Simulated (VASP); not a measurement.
Write the native input for VASP 6.6.1 that does the following.

```
Task                               : single point
Functional                         : HSE06
Potentials or basis                : VASP PAW PBE potentials, release 64 (Cd, In_d, Te)
Cutoff                             : 400 eV
k mesh                             : 1 × 1 × 1
Occupations                        : gaussian, width 0.01 eV
Spin                               : collinear spin, ferromagnetic start
Starting moments                   : [0.0, 0.0, 0.0, 0.0, 0.0, 0.0, 0.0, 0.0, 0.0, 0.0, 0.0, 0.0, 0.0, 0.0, 0.0, 0.5, 0.0, 0.0, 0.0, 0.5, 0.0, 0.5, 0.0, 0.0, 0.0, 0.0, 0.0, 0.0, 0.0, 0.0, 0.5] μB
Grid for exact exchange (PRECFOCK) : Fast
Screening parameter                : 0.2 1/A
Further INCAR settings             : PREC = Normal; LREAL = Auto; ALGO = Normal; EDIFF = 1e-06; NBANDS = 164; AMIX = 0.2; BMIX = 0.0001; NELECT = 278.0
```

Crystal: Cd14InTe16 (a cell with a defect).

```xyz
31
Lattice="6.6223 6.6223 6.6223 -6.6223 -6.6223 6.6223 6.6223 -6.6223 -6.6223" Properties=species:S:1:pos:R:3 pbc="T T T"
Cd    6.5706   -3.3662   -3.2047
Cd    6.6451   -0.0839    6.5811
Cd    3.4195   -3.4099   -0.0748
Cd    0.1169   -6.4802    6.6563
Cd    3.2977   -6.6348    3.2690
Cd   -0.0069   -0.1361    0.0796
Cd   -3.3005   -6.6353    3.3532
Cd   -0.0727   -3.2405    3.1839
Cd    3.3019    0.0062    3.3573
Cd    0.0711   -3.3837    9.8081
Cd    3.1745   -3.3162    6.7065
Cd    3.2294   -9.9156   -0.0388
Cd    6.5243   -6.5173   -0.0776
Cd    3.4505    3.4254    6.6604
In    6.6607   -3.2706    3.3999
Te    4.8283   -5.1051   -1.8204
Te    8.2893   -1.6469   -1.6442
Te    1.6482   -4.9608    1.6253
Te    5.0122   -1.6560    1.6568
Te    8.4432    1.5169    1.7939
Te    4.9654   -4.9619    4.9931
Te    8.3819   -1.5582    4.8353
Te    8.2668   -4.9759   -4.9547
Te   -1.6400   -4.9412    4.9681
Te    1.6104   -1.6532    4.9679
Te    4.9923    1.6690    4.9713
Te    1.6641   -1.7026   -1.6550
Te   -1.6630   -8.2903    1.6676
Te   -1.6499   -1.6627    8.2492
Te    8.2771   -4.9226    1.6571
Te    4.8291   -8.1121   -4.8288
```

These files were run (other wordings do the same):

POSCAR

```
Cd14InTe16                              
1.0
    6.6222820000      6.6222820000      6.6222820000
   -6.6222820000     -6.6222820000      6.6222820000
    6.6222820000     -6.6222820000     -6.6222820000
  Cd              In              Te            
    14     1    16
Direct
     0.2541342188170459    0.0121987616217484    0.7502544691399237
     0.9986177433676918    0.5032271631847449    0.5080586566376580
     0.2525337994958574    0.2518056989871158    0.5156360184830651
     0.5113971698285799    0.9918437968547715    0.4981000217069164
     0.4958030617741661    0.7477699426025330    0.7499301157632411
     0.0054922334511597    0.0162875820343340    0.0097572941483817
     0.0039814198969364    0.7541573412588901    0.2517889401702076
     0.2349083059897018    0.4850636716624599    0.2391821256485535
     0.5027871620965143    0.2530160716900525    0.2488381632670964
     0.7459035036787813    0.9960174998481026    0.2608459110496796
     0.7460429498214941    0.7567423107973065    0.4900634472529574
     0.2409007457798853    0.7457241809978464    0.9924816154417641
     0.4867452211031529    0.4862129849628589    0.9846756404845594
     0.7634039568961473    0.2442531456763897    0.0018944422717616
     0.7596049332165469    0.5036364297781236    0.7498399660649259
     0.2271082033356377    0.2480061625428772    0.7499979916561096
     0.5017232209842351    0.0002029052158475    0.7502105826580564
     0.2471532727443716    0.4972622287448382    0.4989918676321221
     0.5035253967465262    0.2501228436784736    0.5034625216139316
     0.7729254233446207    0.0209110720139237    0.5229475681181242
     0.7518926673485106    0.7516284672834189    0.7495309108520448
     0.9979333931982868    0.4827282090888278    0.7505001750612033
     0.2500705811503965    0.0015990987730970    0.9998619282070521
     0.2512813874872433    0.7481758439913860    0.2492522631669351
     0.4966743317702133    0.4999129106673695    0.2464103066571732
     0.7522775205733676    0.2493278366251723    0.2509197867649902
     0.0006919161011838    0.0035989459579325    0.2542003459062563
     0.0003470081411211    0.7518464395937178    0.5003764270402269
     0.4982650824174875    0.7483711137933855    0.0009645540963857
     0.7500596017139299    0.4967864014929470    0.9966089464719537
     0.0000227577292072    0.2479037785795022    0.9770942365667397
```

INCAR.step1

```
  PREC = Normal
  ENCUT = 400
  EDIFF = 1E-5
  ISMEAR = 0
  SIGMA = 0.01
  LREAL = Auto
  LASPH = T
  NELM = 150
  ALGO = Normal
  ISIF = 2
  LWAVE = T
  ISPIN = 2
  MAGMOM = 0 0 0 0 0 0 0 0 0 0 0 0 0 0 0 0.5 0 0 0 0.5 0 0.5 0 0 0 0 0 0 0 0 0.5
  LORBIT = 11
  NBANDS = 164
  AMIX = 0.2
  BMIX = 1E-4
  AMIX_MAG = 0.8
  BMIX_MAG = 1E-4
  ICORELEVEL = 1
  NELECT = 278.0
  GGA = PE
  LUSENCCL = F
```

INCAR.step2

```
  PREC = Normal
  ENCUT = 400
  EDIFF = 1E-6
  ISMEAR = 0
  SIGMA = 0.01
  LREAL = Auto
  LASPH = T
  NELM = 150
  ALGO = Normal
  ISIF = 2
  LWAVE = F
  LCHARG = F
  ISPIN = 2
  MAGMOM = 0 0 0 0 0 0 0 0 0 0 0 0 0 0 0 0.5 0 0 0 0.5 0 0.5 0 0 0 0 0 0 0 0 0.5
  LORBIT = 11
  GGA = PE
  LHFCALC = T
  HFSCREEN = 0.2
  PRECFOCK = Fast
  NBANDS = 164
  AMIX = 0.2
  BMIX = 1E-4
  AMIX_MAG = 0.8
  BMIX_MAG = 1E-4
  ICORELEVEL = 1
  NELECT = 278.0
  ISTART = 1
  LUSENCCL = F
```

KPOINTS

```
Automatic mesh
0
Gamma
  1 1 1
```

Potentials or basis: VASP PAW PBE potentials, release 64 (Cd, In_d, Te).

Command:

```bash
$ cat potpaw_PBE.64/Cd/POTCAR potpaw_PBE.64/In_d/POTCAR potpaw_PBE.64/Te/POTCAR > POTCAR
$ cp INCAR.step1 INCAR
$ mpirun -np 1 vasp_gam > vasp.out
$ cp INCAR.step2 INCAR
$ mpirun -np 1 vasp_gam > vasp.out
```

It gave:

The largest force is 0.321 eV/Å and the band gap on the k mesh is 1.31 eV, direct. The net moment is 0.00 μB per cell and the valence electrons inside the program's atomic spheres are Cd 10.28, 10.27; In 11.34; Te 3.52, 3.54, 3.50.

Caveat: the cell is charged against a uniform background, so pressure and absolute levels hang on convention; the PAW data sets were made with another functional, which shifts forces and pressure a little; spin-orbit coupling is left out, which moves the levels of the heavy elements.

It took 39 min on 1 × NVIDIA H100 80GB with 1 thread of AMD EPYC 7R13 Processor (Zen 3) (shared host), peak memory 1.5 GiB.
